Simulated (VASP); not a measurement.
Write the native input for VASP 6.6.1 that does the following.

```
Task                   : single point
Functional             : PBEsol
Potentials or basis    : VASP PAW PBE potentials, release 64 (Zn, Pt)
Cutoff                 : 520 eV
k mesh                 : 11 × 11 × 9
Occupations            : fermi-dirac, width 0.05 eV
Spin                   : no spin polarisation
Dipole correction      : no
Further INCAR settings : ALGO = Normal; EDIFF = 1e-06; NBANDS = 18
```

The structure of ZnPt lies in POSCAR:

```
ZnPt
1.0
    2.9201711234      0.0000000000      0.0000000000
    0.0000000000      2.9201711234      0.0000000000
    0.0000000000      0.0000000000      3.5788410067
Zn Pt
1 1
Direct
    0.5000000000      0.5000000000      0.5000000000
    0.0000000000      0.0000000000      0.0000000000
```

One way to write it, as run:

INCAR

```
SYSTEM = ZnPt
PREC = Accurate
ENCUT = 520
EDIFF = 1E-6
ISMEAR = -1
SIGMA = 0.05
LREAL = .False.
LASPH = .True.
NELM = 100
ALGO = Normal
ISIF = 2
LWAVE = .False.
LCHARG = .False.
GGA = PS
NBANDS = 18
```

KPOINTS

```
regular mesh
0
Gamma
  11 11 9
  0 0 0
```

Potentials or basis: VASP PAW PBE potentials, release 64 (Zn, Pt).

Command:

```sh
$ cat potpaw_PBE.64/Zn/POTCAR potpaw_PBE.64/Pt/POTCAR > POTCAR
$ mpirun -np 1 vasp_std > vasp.out
```

Results of the run:

```yaml
Pressure: -14.1 GPa
Band_gap_on_the_k_mesh: zero (bands 11 and 12 overlap by 3.92 eV)
```

Caveat: the cell stands under tension; the PAW data sets were made with another functional, which shifts forces and pressure a little; spin-orbit coupling is left out, which moves the levels of the heavy elements.

Wall time 34 s on 1 thread of Intel(R) Xeon(R) Platinum 8259CL CPU @ 2.50GHz (Skylake/Cascade Lake), on a shared host, peak memory 0.18 GiB.
